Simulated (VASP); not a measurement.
Input of a VASP 6.6.1 run:

INCAR

```
SYSTEM = MgPt
  PREC = Accurate
  ENCUT = 600
  EDIFF = 1E-7
  ISMEAR = 0
  SIGMA = 0.1
  LREAL = .False.
  LASPH = .True.
  NELM = 100
  ALGO = Normal
  ISIF = 3
  LWAVE = .False.
  LCHARG = .False.
  GGA = PE
  IBRION = 2
  NSW = 60
  EDIFFG = -0.04
```

File KPOINTS:

```
regular mesh
0
Gamma
  4 4 4
  0 0 0
```

File POSCAR:

```
MgPt
1.0
    5.0422501600      0.0000000000      0.0000000000
    0.0000000000      5.0422501600      0.0000000000
    0.0000000000      0.0000000000      5.0422501600
Mg Pt
4 4
Direct
    0.1557095100      0.3442904900      0.6557095100
    0.3442904900      0.6557095100      0.1557095100
    0.6557095100      0.1557095100      0.3442904900
    0.8442904900      0.8442904900      0.8442904900
    0.8533673900      0.6466326100      0.3533673600
    0.6466326100      0.3533673600      0.8533673900
    0.3533673600      0.8533673900      0.6466326100
    0.1466326300      0.1466326300      0.1466326300
```

Potentials or basis: VASP PAW PBE potentials, release 64 (Mg, Pt).

Launch:

```sh
$ cat potpaw_PBE.64/Mg/POTCAR potpaw_PBE.64/Pt/POTCAR > POTCAR
$ mpirun -np 1 vasp_std > vasp.out
```

(1) Predict the space group after relaxing (to 0.05 Å).

(2) Estimate the relaxed cell.

(3) Estimate the relaxed volume.

Answers

(1) P2_13 (No. 198).

(2) a = 5.089 Å, b = 5.089 Å, c = 5.089 Å, α = 90.00°, β = 90.00°, γ = 90.00°.

(3) 16.47 Å³/atom.

The PBE cell relaxation behind this (8 atoms in its input) took 91 s (wall time) on one MPI rank of Intel Xeon Platinum 8375C (Ice Lake). The host was shared with other jobs.
